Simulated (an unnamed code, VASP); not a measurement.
# MoSe2: VASP beside the unnamed code

Aim: how closely do two programs agree when they are given the same cell, functional and k mesh?

Program: the unnamed code. Level of theory: plane waves, with VASP 6.6.1 beside it; band structure at PBE-EpsX. Results are calculated unless marked as measured.

The database entry behind the starting cell has ideal inner coordinates that were not refined, so it need not match the best structure at ambient conditions.

### 1. Starting point

Symmetry: P6_3/mmc, No. 194, hexagonal system. The conventional cell has a = 3.288 Å, b = 3.288 Å, c = 12.900 Å, α = 90.00°, β = 90.00°, γ = 120.00°. Nearest to Mo lie 6 Se at 2.49 Å. Nearest to Se lie 3 Mo at 2.49 Å. Farther neighbours and most contacts between anions are not listed.

Coordinates:

```cif
data_structure
_symmetry_space_group_name_H-M 'P6_3/mmc'
_symmetry_Int_Tables_number 194
_cell_length_a 3.2880
_cell_length_b 3.2880
_cell_length_c 12.9000
_cell_angle_alpha 90.000
_cell_angle_beta 90.000
_cell_angle_gamma 120.000
_cell_volume 120.78
loop_
_atom_site_label
_atom_site_type_symbol
_atom_site_symmetry_multiplicity
_atom_site_Wyckoff_symbol
_atom_site_fract_x
_atom_site_fract_y
_atom_site_fract_z
_atom_site_occupancy
Mo1 Mo 2 c 0.33333 0.66667 0.25000 1
Se1 Se 4 f 0.33333 0.66667 0.62500 1
```

### 2. VASP: band structure, PBE-EpsX

Levels along a path test the potential and the projectors away from the mesh points.

Lines of VASP's logs that name or quote its potential files are left out.

Input file INCAR:

```
SYSTEM = MoSe2
PREC = Accurate
ENCUT = 400
EDIFF = 1E-06
NELM = 100
ISMEAR = 0
SIGMA = 0.02
LREAL = .FALSE.
ALGO = Normal
LHFCALC = .TRUE.
AEXX = 0.075
GGA = PE
LASPH = .TRUE.
NBANDS = 32
PRECFOCK = Fast
HFRCUT = -1
LORBIT = 11
LWAVE = .FALSE.
LCHARG = .FALSE.
KPAR = 2
```

Input file POSCAR:

```
MoSe2
1.0
    3.2880000000      0.0000000000      0.0000000000
   -1.6440000000      2.8474915276      0.0000000000
    0.0000000000      0.0000000000     12.9000000000
Mo Se
2 4
Direct
    0.3333333333      0.6666666667      0.2500000000
    0.6666666667      0.3333333333      0.7500000000
    0.3333333333      0.6666666667      0.6250000000
    0.6666666667      0.3333333333      0.1250000000
    0.3333333333      0.6666666667      0.8750000000
    0.6666666667      0.3333333333      0.3750000000
```

Input file KPOINTS:

```
Automatic mesh
0
Gamma
5 5 1
0 0 0
```

Input file KPOINTS_OPT:

```
Line mode
6
Line-mode
Reciprocal
  0.00000000   0.00000000   0.00000000 GAMMA
  0.50000000   0.00000000   0.00000000 M

  0.50000000   0.00000000   0.00000000 M
  0.33333333   0.33333333   0.00000000 K

  0.33333333   0.33333333   0.00000000 K
  0.00000000   0.00000000   0.00000000 GAMMA

  0.00000000   0.00000000   0.00000000 GAMMA
  0.00000000   0.00000000   0.50000000 A

  0.00000000   0.00000000   0.50000000 A
  0.50000000   0.00000000   0.50000000 L

  0.50000000   0.00000000   0.50000000 L
  0.33333333   0.33333333   0.50000000 H

  0.33333333   0.33333333   0.50000000 H
  0.00000000   0.00000000   0.50000000 A

  0.50000000   0.00000000   0.50000000 L
  0.50000000   0.00000000   0.00000000 M

  0.33333333   0.33333333   0.00000000 K
  0.33333333   0.33333333   0.50000000 H
```

The projector-augmented-wave data sets are Mo_sv and Se (PBE family, release 64).

Command:

```bash
$ mpirun -np 8 vasp_std
```

Numbers of over 12 decimals in the logs are rounded to 6 here.

Output:

```text
[banner, memory and clock lines left out]
running    8 mpi-ranks, on    1 nodes
 distrk:  each k-point on    4 cores,    2 groups
 distr:  one band on    1 cores,    4 groups

 POSCAR found type information on POSCAR MoSe
 POSCAR found :  2 types and       6 ions
|                                                                             |
|           W    W    AA    RRRRR   N    N  II  N    N   GGGG   !!!           |
|           W    W   A  A   R    R  NN   N  II  NN   N  G    G  !!!           |
|           W    W  A    A  R    R  N N  N  II  N N  N  G       !!!           |
|           W WW W  AAAAAA  RRRRR   N  N N  II  N  N N  G  GGG   !            |
|           WW  WW  A    A  R   R   N   NN  II  N   NN  G    G                |
|           W    W  A    A  R    R  N    N  II  N    N   GGGG   !!!           |
|                                                                             |
|     For optimal performance we recommend to set                             |
|       NCORE = 2 up to number-of-cores-per-socket                            |
|     NCORE specifies how many cores store one orbital (NPAR=cpu/NCORE).      |
|     This setting can greatly improve the performance of VASP for DFT.       |
|     The default, NCORE=1 might be grossly inefficient on modern             |
|     multi-core architectures or massively parallel machines. Do your        |
|     Unfortunately you need to use the default for GW and RPA                |
|     calculations (for HF NCORE is supported but not extensively tested      |
|     yet).                                                                   |
|                                                                             |

 LDA part: xc-table for (Slater+PW92), standard interpolation
 found WAVECAR, reading the header
 POSCAR, INCAR and KPOINTS ok, starting setup
 FFT: planning ... GRIDC
 FFT: planning ... GRID_SOFT
 FFT: planning ... GRID
 HFRCUT set to (new)   8.966269
 reading WAVECAR
 the WAVECAR file was read successfully
 initial charge from wavefunction
 entering main loop
       N       E                     dE             d eps       ncg     rms          rms(c)
DAV:   1    -0.434452222384E+02   -0.43445E+02   -0.18053E-01   376   0.237E+00    0.124E+00
DAV:   2    -0.434391208073E+02    0.61014E-02   -0.46693E-02   344   0.137E+00    0.586E-01
DAV:   3    -0.434385420292E+02    0.57878E-03   -0.43136E-03   376   0.387E-01    0.278E-01
DAV:   4    -0.434385723676E+02   -0.30338E-04   -0.53413E-04   408   0.102E-01    0.151E-01
DAV:   5    -0.434385492439E+02    0.23124E-04   -0.13307E-04   376   0.686E-02    0.895E-02
DAV:   6    -0.434385476970E+02    0.15469E-05   -0.15837E-05   408   0.242E-02    0.464E-02
DAV:   7    -0.434385492081E+02   -0.15111E-05   -0.29410E-06   312   0.802E-03    0.256E-02
DAV:   8    -0.434385504309E+02   -0.12228E-05   -0.43569E-07   232   0.413E-03    0.149E-02
DAV:   9    -0.434385513172E+02   -0.88629E-06   -0.12399E-07   232   0.238E-03
   1 F= -.43438551E+02 E0= -.43438551E+02  d E =-.939957E-78
 Start KPOINTS_OPT (optional k-point list driver)
k-point batch [1-5\54]
       N       E                     dE             ncg
DAV:   1    -0.458397570088E+03   -0.34923E+04      360
DAV:   2    -0.264117556673E+04   -0.21828E+04      416
DAV:   3    -0.277186473885E+04   -0.13069E+03      400
DAV:   4    -0.277732931362E+04   -0.54646E+01      416
DAV:   5    -0.277745893596E+04   -0.12962E+00      432
DAV:   6    -0.277746235325E+04   -0.34173E-02      464
DAV:   7    -0.277746244639E+04   -0.93138E-04      456
DAV:   8    -0.277746244856E+04   -0.21661E-05      296
DAV:   9    -0.277746244865E+04   -0.88850E-07      264
[...]
k-point batch [51-54\54]
       N       E                     dE             ncg
DAV:   1     0.123481790651E+04   -0.79579E+04      296
DAV:   2    -0.354179254990E+03   -0.15890E+04      296
DAV:   3    -0.445274845772E+03   -0.91096E+02      320
DAV:   4    -0.448565065183E+03   -0.32902E+01      320
DAV:   5    -0.448614699736E+03   -0.49635E-01      328
DAV:   6    -0.448616464840E+03   -0.17651E-02      336
DAV:   7    -0.448616524877E+03   -0.60037E-04      328
DAV:   8    -0.448616525812E+03   -0.93454E-06      224
```

OUTCAR, selected parts (step 2):

```text
ion  position               nearest neighbor table
   1  0.333  0.667  0.250-   4 2.49   6 2.49   4 2.49   6 2.49   4 2.49   6 2.49
   2  0.667  0.333  0.750-   3 2.49   5 2.49   3 2.49   5 2.49   3 2.49   5 2.49
   3  0.333  0.667  0.625-   2 2.49   2 2.49   2 2.49
   4  0.667  0.333  0.125-   1 2.49   1 2.49   1 2.49
   5  0.333  0.667  0.875-   2 2.49   2 2.49   2 2.49
   6  0.667  0.333  0.375-   1 2.49   1 2.49   1 2.49

  LATTYP: Found a hexagonal cell.
 ALAT       =     3.2880000000
 C/A-ratio  =     3.9233576642

 Subroutine GETGRP returns: Found 24 space group operations
 (whereof 12 operations were pure point group operations)

The static configuration has the point symmetry D_3d.
 The point group associated with its full space group is D_6h.

 Found      5 irreducible k-points:

   k-points           NKPTS =      5   k-points in BZ     NKDIM =     25   number of bands    NBANDS=     32

   dimension x,y,z NGX =    24 NGY =   24 NGZ =   84
   dimension x,y,z NGXF=    48 NGYF=   48 NGZF=  168

   ENCUT  =  400.0 eV  29.40 Ry    5.42 a.u.   5.36  5.36 21.04*2*pi/ulx,y,z

   NELECT =      52.0000    total number of electrons

 k-points in reciprocal lattice and weights: Automatic mesh
   0.00000000  0.00000000  0.00000000       0.040
   0.20000000  0.00000000  0.00000000       0.240
   0.40000000  0.00000000  0.00000000       0.240
   0.20000000  0.20000000  0.00000000       0.240
   0.40000000  0.20000000  0.00000000       0.240

  exchange ACFDT corr.  =         0.00000000  see jH, gK, PRB 81, 115126

 average (electrostatic) potential at core
       1 -73.7613       2 -73.7613       3 -50.8210       4 -50.8210       5 -50.8210
       6 -50.8210

 E-fermi :   6.6587

 k-point     1 :       0.0000    0.0000    0.0000
  band No.  band energies     occupation
    ...
     22       4.4779      2.00000
     23       4.4779      2.00000
     24       5.2425      2.00000
     25       5.4394      2.00000
     26       6.3965      2.00000
     27       9.1781      0.00000
     28       9.1781      0.00000
     29       9.2362      0.00000
     30       9.2362      0.00000
     31       9.4800      0.00000
    ...

 k-point     2 :       0.2000    0.0000    0.0000
  band No.  band energies     occupation
    ...
     22       3.8816      2.00000
     23       4.3960      2.00000
     24       5.1419      2.00000
     25       5.2997      2.00000
     26       5.4081      2.00000
     27       8.1252      0.00000
     28       8.6112      0.00000
     29       8.7267      0.00000
     30       8.8706      0.00000
     31       8.9721      0.00000
    ...

 k-point     3 :       0.4000    0.0000    0.0000
  band No.  band energies     occupation
    ...
     22       4.2238      2.00000
     23       4.7217      2.00000
     24       4.7639      2.00000
     25       4.9227      2.00000
     26       4.9682      2.00000
     27       8.1276      0.00000
     28       8.2290      0.00000
     29       8.2686      0.00000
     30       8.7710      0.00000
     31       9.3867      0.00000
    ...

  energy-cutoff  :      400.00
  volume of cell :      120.78
      direct lattice vectors                 reciprocal lattice vectors
     3.288000000  0.000000000  0.000000000     0.304136253  0.175593148  0.000000000
    -1.644000000  2.847491528  0.000000000     0.000000000  0.351186295  0.000000000
     0.000000000  0.000000000 12.900000000     0.000000000  0.000000000  0.077519380

 POSITION                                       TOTAL-FORCE (eV/Angst)
 -----------------------------------------------------------------------------------
     -0.00000      1.89833      3.22500        -0.000000      0.000000      0.000000
      1.64400      0.94916      9.67500         0.000000     -0.000000      0.000000
     -0.00000      1.89833      8.06250        -0.000000     -0.000000     -0.966827
      1.64400      0.94916      1.61250         0.000000      0.000000     -0.966827
     -0.00000      1.89833     11.28750        -0.000000     -0.000000      0.966827
      1.64400      0.94916      4.83750         0.000000      0.000000      0.966827
 -----------------------------------------------------------------------------------
    total drift:                                0.000000      0.000002     -0.000000

  FREE ENERGIE OF THE ION-ELECTRON SYSTEM (eV)
  ---------------------------------------------------
  free  energy   TOTEN  =       -43.4385513172 eV

  energy  without entropy=      -43.4385513172  energy(sigma->0) =      -43.43855132

 total charge
# of ion       s       p       d       tot
------------------------------------------
    1        2.284   6.206   3.996  12.486
    2        2.284   6.206   3.996  12.486
    3        1.482   2.369   0.071   3.922
    4        1.482   2.369   0.071   3.922
    5        1.482   2.369   0.071   3.922
    6        1.482   2.369   0.071   3.922
--------------------------------------------------
tot         10.495  21.887   8.276  40.659

[... 2 further parts left out ...]
```

This run has no spin polarisation, although Mo can carry a moment. The k-mesh is coarse for unscreened exact exchange, which converges slowly with it.

(Part 1 of 2 ends here.)

[Lines on the potential files, build, host, timing and source positions are cut from VASP's logs without a mark.]

[Logs are printed without paths, hosts, clocks, repeated set-up lines and the standing remarks that a program may print on its own settings, such as how far it seeks lower states.]

[Hosts, paths, dates, database ids (printed as entryN), source tags and the programs' standing remarks are cut or masked in the printed files.]
